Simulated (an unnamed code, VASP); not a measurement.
# HfN: VASP beside the unnamed code, part 2 of 2

Aim: how closely do two programs agree when they are given the same cell, functional and k mesh? The cell is taken from a series of runs on this material, whose earlier steps may have relaxed, scaled, displaced or heated it; both programs get it as it stands.

VASP 6.6.1 and the unnamed code.

So far: The starting structure; the unnamed code: zone-centre phonons, PBEsol.

## Step 3: VASP: zone-centre phonons, PBEsol

Level of this step: PBEsol; plane waves and PAW (N, Hf_pv) (VASP).

The same cell, functional, mesh and smearing now go to VASP, with its own data sets.

Lines of VASP's logs that name or quote its potential files are left out.

Contents of INCAR:

```
SYSTEM = HfN
PREC = Accurate
ENCUT = 600
EDIFF = 1E-08
NELM = 120
ISMEAR = 1
SIGMA = 0.2
LREAL = .FALSE.
ALGO = Normal
GGA = PS
NBANDS = 13
LASPH = .TRUE.
LORBIT = 11
LWAVE = .FALSE.
LCHARG = .FALSE.
ISIF = 2
IBRION = 8
GGA_COMPAT = .FALSE.
KPAR = 2
```

Contents of POSCAR:

```
HfN
1.0
   -0.0167468358      2.2450531859      2.2526667438
    2.2450531859     -0.0167468358      2.2526667438
    2.2283063501      2.2283063501      0.0000000000
N Hf
1 1
Direct
    0.5000000000      0.5000000000      0.5000000000
    0.0000000000      0.0000000000      0.0000000000
```

Contents of KPOINTS:

```
Automatic mesh
0
Gamma
16 16 16
0 0 0
```

The projector-augmented-wave data sets are N and Hf_pv (PBE family, release 64).

The run is started by

```
$ mpirun -np 2 vasp_std
```

Numbers of over 12 decimals in the logs are rounded to 6 here.

Output:

```text
[banner, memory and clock lines left out]
running    2 mpi-ranks, on    1 nodes
 distrk:  each k-point on    1 cores,    2 groups
 distr:  one band on    1 cores,    1 groups

 POSCAR found type information on POSCAR N Hf
 POSCAR found :  2 types and       2 ions
|                                                                             |
|               ----> ADVICE to this user running VASP <----                  |
|                                                                             |
|     You enforced a specific xc type in the INCAR file but a different       |
|     [... a line on the potential file left out ...]
|     I HOPE YOU KNOW WHAT YOU ARE DOING!                                     |
|                                                                             |

 LDA part: xc-table for (Slater+PW92), standard interpolation
 POSCAR, INCAR and KPOINTS ok, starting setup
 FFT: planning ... GRIDC
 FFT: planning ... GRID_SOFT
 FFT: planning ... GRID
 WAVECAR not read
 entering main loop
       N       E                     dE             d eps       ncg     rms          rms(c)
DAV:   1     0.424090875058E+02    0.42409E+02   -0.86373E+03 16170   0.122E+03
DAV:   2    -0.233511798295E+02   -0.65760E+02   -0.61513E+02 21070   0.268E+02
DAV:   3    -0.257084259688E+02   -0.23572E+01   -0.23400E+01 19846   0.428E+01
DAV:   4    -0.257202773043E+02   -0.11851E-01   -0.11844E-01 17896   0.335E+00
DAV:   5    -0.257203710492E+02   -0.93745E-04   -0.93742E-04 19640   0.259E-01    0.517E+01
DAV:   6    -0.230963885197E+02    0.26240E+01   -0.82501E+00 19308   0.233E+01    0.425E+01
DAV:   7    -0.230225088338E+02    0.73880E-01   -0.51194E-01 17742   0.642E+00    0.260E+01
DAV:   8    -0.230009900818E+02    0.21519E-01   -0.10732E-01 19686   0.296E+00    0.581E+00
DAV:   9    -0.229944703765E+02    0.65197E-02   -0.25046E-02 19127   0.126E+00    0.207E+00
DAV:  10    -0.229941210970E+02    0.34928E-03   -0.22340E-03 19554   0.437E-01    0.416E-01
DAV:  11    -0.229940715170E+02    0.49580E-04   -0.15407E-04 18684   0.127E-01    0.559E-02
DAV:  12    -0.229940708944E+02    0.62256E-06   -0.11479E-05 20447   0.299E-02    0.102E-02
DAV:  13    -0.229940706018E+02    0.29260E-06   -0.26954E-07 19462   0.532E-03    0.851E-03
DAV:  14    -0.229940705494E+02    0.52440E-07   -0.28044E-08 19766   0.154E-03    0.639E-03
DAV:  15    -0.229940705736E+02   -0.24264E-07   -0.13193E-08 11617   0.115E-03    0.495E-04
DAV:  16    -0.229940705757E+02   -0.20257E-08   -0.19143E-09  8288   0.520E-04
   1 F= -.22994071E+02 E0= -.22994083E+02  d E =0.367109E-04
 Linear response reoptimize wavefunctions to high precision
DAV:   1    -0.229940705745E+02    0.11805E-08   -0.11729E-10  9868   0.120E-04
DAV:   2    -0.229940705745E+02   -0.86402E-11   -0.12915E-11  8223   0.418E-05
 Linear response DOF=           4
 Linear response progress:
  Degree of freedom:   1/  4
       N       E                     dE             d eps       ncg     rms          rms(c)
RMM:   1    -0.232444411481E+00   -0.23244E+00    0.16129E-01 63713   0.298E+00
RMM:   2    -0.229896075547E+00    0.25483E-02   -0.35978E-03 45057   0.460E-01    0.620E-01
RMM:   3    -0.230790358454E+00   -0.89428E-03   -0.51373E-04 40968   0.145E-01    0.345E-01
RMM:   4    -0.232226128294E+00   -0.14358E-02   -0.39971E-04 40850   0.129E-01    0.466E-02
RMM:   5    -0.232177183823E+00    0.48944E-04   -0.13880E-05 48614   0.291E-02    0.182E-02
RMM:   6    -0.232141190003E+00    0.35994E-04   -0.76905E-07 48613   0.556E-03    0.122E-02
RMM:   7    -0.232131564225E+00    0.96258E-05   -0.87531E-08 48881   0.188E-03    0.556E-03
RMM:   8    -0.232131381357E+00    0.18287E-06   -0.59602E-09 52371   0.442E-04    0.117E-03
RMM:   9    -0.232132499200E+00   -0.11178E-05   -0.24557E-09 51335   0.134E-04    0.102E-04
RMM:  10    -0.232132429072E+00    0.70128E-07    0.76642E-10 53268   0.240E-05    0.668E-05
RMM:  11    -0.232132368243E+00    0.60830E-07   -0.30623E-09 52228   0.662E-06    0.913E-06
RMM:  12    -0.232132371671E+00   -0.34280E-08   -0.71676E-09 43933   0.223E-06    0.558E-06
 first order change of Fermi-energy   0.12249E-03
 force on displaced ion       1 direction 1 : -12.502  -0.056   0.000
 Linear response progress:
  Degree of freedom:   2/  4
       N       E                     dE             d eps       ncg     rms          rms(c)
RMM:   1    -0.232015182510E+00   -0.23202E+00    0.16228E-01 35676   0.296E+00
RMM:   2    -0.229687171640E+00    0.23280E-02   -0.35147E-03 25443   0.456E-01    0.599E-01
RMM:   3    -0.230578035106E+00   -0.89086E-03   -0.51048E-04 23042   0.144E-01    0.333E-01
RMM:   4    -0.231999831742E+00   -0.14218E-02   -0.39590E-04 22938   0.128E-01    0.460E-02
RMM:   5    -0.231952752120E+00    0.47080E-04   -0.13653E-05 27266   0.289E-02    0.178E-02
RMM:   6    -0.231916899763E+00    0.35852E-04   -0.73378E-07 27106   0.553E-03    0.119E-02
RMM:   7    -0.231907432139E+00    0.94676E-05   -0.76995E-08 27282   0.184E-03    0.549E-03
RMM:   8    -0.231907229514E+00    0.20262E-06   -0.44087E-09 29136   0.445E-04    0.105E-03
RMM:   9    -0.231908346385E+00   -0.11169E-05   -0.10189E-10 28460   0.131E-04    0.119E-04
RMM:  10    -0.231908254523E+00    0.91863E-07   -0.53059E-09 29671   0.238E-05    0.605E-05
RMM:  11    -0.231908202091E+00    0.52432E-07   -0.11620E-08 29026   0.635E-06    0.989E-06
RMM:  12    -0.231908206875E+00   -0.47838E-08   -0.85814E-09 23764   0.220E-06    0.536E-06
 first order change of Fermi-energy   0.14798E-03
 force on displaced ion       1 direction 3 :   0.000   0.000 -11.975
 Linear response progress:
  Degree of freedom:   3/  4
       N       E                     dE             d eps       ncg     rms          rms(c)
RMM:   1    -0.209050816565E+00   -0.20905E+00    0.34844E+00 32815   0.115E+01
RMM:   2    -0.205746171510E+00    0.33046E-02   -0.26783E-02 43629   0.123E+00    0.614E-01
RMM:   3    -0.205162671612E+00    0.58350E-03   -0.67242E-04 53293   0.140E-01    0.332E-01
RMM:   4    -0.204621162928E+00    0.54151E-03   -0.74499E-05 57897   0.610E-02    0.142E-01
RMM:   5    -0.204337595457E+00    0.28357E-03   -0.13289E-05 60568   0.268E-02    0.146E-02
RMM:   6    -0.204351109243E+00   -0.13514E-04   -0.22016E-06 57658   0.105E-02    0.106E-02
RMM:   7    -0.204350123601E+00    0.98564E-06    0.33767E-06 62861   0.226E-03    0.798E-03
RMM:   8    -0.204348720535E+00    0.14031E-05   -0.12098E-06 62994   0.720E-04    0.133E-03
RMM:   9    -0.204348264194E+00    0.45634E-06   -0.16356E-06 65037   0.266E-04    0.220E-04
RMM:  10    -0.204348260935E+00    0.32595E-08   -0.10764E-06 65674   0.935E-05    0.220E-05
RMM:  11    -0.204348266789E+00   -0.58546E-08   -0.50352E-07 64571   0.403E-05    0.778E-06
RMM:  12    -0.204348259407E+00    0.73820E-08   -0.26121E-07 60577   0.201E-05    0.718E-06
RMM:  13    -0.204348256849E+00    0.25579E-08   -0.12660E-07 49122   0.102E-05    0.157E-05
RMM:  14    -0.204348256268E+00    0.58124E-09   -0.74430E-08 42607   0.588E-06    0.276E-06
 first order change of Fermi-energy   0.52173E-04
 force on displaced ion       2 direction 1 : -12.504  -0.055   0.000
 Linear response progress:
  Degree of freedom:   4/  4
       N       E                     dE             d eps       ncg     rms          rms(c)
RMM:   1    -0.209040691146E+00   -0.20904E+00    0.34667E+00 18795   0.115E+01
RMM:   2    -0.206083365016E+00    0.29573E-02   -0.26473E-02 24714   0.122E+00    0.594E-01
RMM:   3    -0.205515605889E+00    0.56776E-03   -0.64768E-04 29804   0.138E-01    0.321E-01
RMM:   4    -0.204989117755E+00    0.52649E-03   -0.71454E-05 32430   0.594E-02    0.138E-01
RMM:   5    -0.204707353172E+00    0.28176E-03   -0.12688E-05 33816   0.264E-02    0.140E-02
RMM:   6    -0.204719895867E+00   -0.12543E-04   -0.17041E-06 32429   0.101E-02    0.101E-02
RMM:   7    -0.204718736602E+00    0.11593E-05    0.10201E-05 34970   0.220E-03    0.753E-03
RMM:   8    -0.204717368329E+00    0.13683E-05    0.31253E-07 35143   0.709E-04    0.114E-03
RMM:   9    -0.204716820276E+00    0.54805E-06   -0.72544E-07 36052   0.269E-04    0.122E-04
RMM:  10    -0.204716838608E+00   -0.18332E-07   -0.65723E-07 35768   0.953E-05    0.338E-05
RMM:  11    -0.204716830207E+00    0.84013E-08   -0.34497E-07 36035   0.413E-05    0.287E-06
RMM:  12    -0.204716820559E+00    0.96480E-08   -0.18645E-07 32831   0.199E-05    0.123E-05
RMM:  13    -0.204716818816E+00    0.17431E-08   -0.11748E-07 26794   0.102E-05    0.180E-05
RMM:  14    -0.204716816330E+00    0.24857E-08   -0.64815E-08 24085   0.598E-06    0.176E-06
 first order change of Fermi-energy  -0.27197E-04
 force on displaced ion       2 direction 3 :   0.000   0.000 -11.977
 Linear response finished
```

From OUTCAR (step 3):

```text
ion  position               nearest neighbor table
   1  0.500  0.500  0.500-   2 2.25   2 2.25   2 2.25   2 2.25   2 2.25   2 2.25
   2  0.000  0.000  0.000-   1 2.25   1 2.25   1 2.25   1 2.25   1 2.25   1 2.25

  LATTYP: Found a body centered orthorhombic cell.
 ALAT       =     3.1513010614
 B/A-ratio  =     1.0150309995
 C/A-ratio  =     1.4296740933

 Subroutine GETGRP returns: Found  8 space group operations
 (whereof  8 operations were pure point group operations)

The static configuration has the point symmetry D_2h.

 Found    621 irreducible k-points:

   k-points           NKPTS =    621   k-points in BZ     NKDIM =    621   number of bands    NBANDS=     13

   dimension x,y,z NGX =    28 NGY =   28 NGZ =   28
   dimension x,y,z NGXF=    56 NGYF=   56 NGZF=   56

   ENCUT  =  600.0 eV  44.10 Ry    6.64 a.u.   6.35  6.35  6.29*2*pi/ulx,y,z

   NELECT =      15.0000    total number of electrons

 k-points in reciprocal lattice and weights: Automatic mesh
   0.00000000  0.00000000  0.00000000       0.000
   0.06250000 -0.00000000  0.00000000       0.001
   0.12500000 -0.00000000  0.00000000       0.001
   0.18750000 -0.00000000  0.00000000       0.001
   0.25000000 -0.00000000  0.00000000       0.001
   0.31250000 -0.00000000  0.00000000       0.001
   0.37500000 -0.00000000  0.00000000       0.001
   0.43750000 -0.00000000  0.00000000       0.001
   0.50000000 -0.00000000  0.00000000       0.000
[...]
0.25000000  0.25000000  0.50000000       0.000
  -0.25000000  0.25000000  0.50000000       0.000

 average (electrostatic) potential at core
       1 -61.5437       2 -34.2629

  Total       -0.0619556     -0.0619556     -0.3286528      0.2728804      0.0000000      0.0000000
  in kB       -4.3715494     -4.3715494    -23.1895270     19.2542653      0.0000000      0.0000000
  external PRESSURE =     -10.6442086 kB  Pullay stress =       0.0000000 kB

  energy-cutoff  :      600.00
  volume of cell :       22.71
      direct lattice vectors                 reciprocal lattice vectors
    -0.016746836  2.245053186  2.252666744    -0.221062868  0.221062868  0.221959152
     2.245053186 -0.016746836  2.252666744     0.221062868 -0.221062868  0.221959152
     2.228306350  2.228306350  0.000000000     0.224385664  0.224385664 -0.221959152

 POSITION                                       TOTAL-FORCE (eV/Angst)
 -----------------------------------------------------------------------------------
      2.22831      2.22831      2.25267         0.000000      0.000000      0.000000
      0.00000      0.00000      0.00000         0.000000      0.000000     -0.000000
 -----------------------------------------------------------------------------------
    total drift:                                0.000000      0.000000      0.000000

 Eigenvectors and eigenvalues of the dynamical matrix
 ----------------------------------------------------

   1 f  =   15.375939 THz    96.609872 2PiTHz  512.886106 cm-1    63.589744 meV
             X         Y         Z           dx          dy          dz
      2.228306  2.228306  2.252667    -0.680904   -0.680904   -0.000000
      0.000000  0.000000  0.000000     0.190707    0.190707   -0.000000

   2 f  =   15.307121 THz    96.177480 2PiTHz  510.590607 cm-1    63.305139 meV
             X         Y         Z           dx          dy          dz
      2.228306  2.228306  2.252667    -0.680899    0.680899   -0.000000
      0.000000  0.000000  0.000000     0.190727   -0.190727   -0.000000

   3 f  =   15.014294 THz    94.337590 2PiTHz  500.822933 cm-1    62.094102 meV
             X         Y         Z           dx          dy          dz
      2.228306  2.228306  2.252667     0.000000    0.000000    0.962938
      0.000000  0.000000  0.000000     0.000000   -0.000000   -0.269723

   4 f/i=    0.000074 THz     0.000464 2PiTHz    0.002465 cm-1     0.000306 meV
             X         Y         Z           dx          dy          dz
      2.228306  2.228306  2.252667     0.190707    0.190707   -0.000000
      0.000000  0.000000  0.000000     0.680904    0.680905   -0.000000

   5 f/i=    0.000417 THz     0.002619 2PiTHz    0.013906 cm-1     0.001724 meV
             X         Y         Z           dx          dy          dz
      2.228306  2.228306  2.252667     0.000000   -0.000000    0.269723
      0.000000  0.000000  0.000000     0.000000   -0.000000    0.962938

   6 f/i=    0.000515 THz     0.003237 2PiTHz    0.017183 cm-1     0.002130 meV
             X         Y         Z           dx          dy          dz
      2.228306  2.228306  2.252667    -0.190727    0.190727    0.000000
      0.000000  0.000000  0.000000    -0.680899    0.680899    0.000000

 ELASTIC MODULI CONTR FROM IONIC RELAXATION (kBar)
 Direction    XX          YY          ZZ          XY          YZ          ZX
 --------------------------------------------------------------------------------
 XX           0.0000      0.0000      0.0000      0.0000      0.0000      0.0000
 YY           0.0000      0.0000      0.0000      0.0000      0.0000      0.0000
 ZZ           0.0000      0.0000      0.0000      0.0000      0.0000      0.0000
 XY           0.0000      0.0000      0.0000      0.0000      0.0000      0.0000
 YZ           0.0000      0.0000      0.0000      0.0000      0.0000      0.0000
 ZX           0.0000      0.0000      0.0000      0.0000      0.0000      0.0000
 --------------------------------------------------------------------------------
```

## Step 4: Comparison

Known differences besides the potentials themselves: the data sets hold 31 valence electrons in the unnamed code (on its PAW soft_1 files) and 15 in VASP; the cutoff is 420 eV in the unnamed code and 600 eV in VASP; the unnamed code makes its cores anew for this functional, VASP keeps those of its PBE data sets. Total energies have different zeros and are not compared.

Compared:

```csv
quantity,unnamed code,VASP,difference
optical mode 1 (cm⁻¹),499.1,500.8,-0.33 %
optical mode 2 (cm⁻¹),508.3,510.6,-0.45 %
optical mode 3 (cm⁻¹),511.5,512.9,-0.26 %
```

Modes are paired by rising frequency, not by their patterns, so a pair may set unlike modes beside each other; they are those without the splitting of longitudinal modes.

## Step 5: Outcome

```yaml
r_m_s_difference_of_the_optical_zone_centre_modes_each_program_s_sorted_by_frequency_zone_centre_phonons_pbesol: 1.8 cm⁻¹
```

**Reading.** The r.m.s. difference of the optical zone-centre modes, each program's sorted by frequency is 1.8 cm⁻¹ (zone-centre phonons, PBEsol). The data sets hold unlike numbers of valence electrons (31 in the unnamed code and 15 in VASP), so part of the differences may come from the potentials. Such differences can come from data sets, numerical settings and the points named under the comparisons, not from the functional's error against experiment.

[Lines on the potential files, build, host, timing and source positions are cut from VASP's logs without a mark.]

[Logs are printed without paths, hosts, clocks, repeated set-up lines and the standing remarks that a program may print on its own settings, such as how far it seeks lower states.]

[Hosts, paths, dates, database ids (printed as entryN), source tags and the programs' standing remarks are cut or masked in the printed files.]

[VASP runs that did not converge can be left out without a line of their own.]
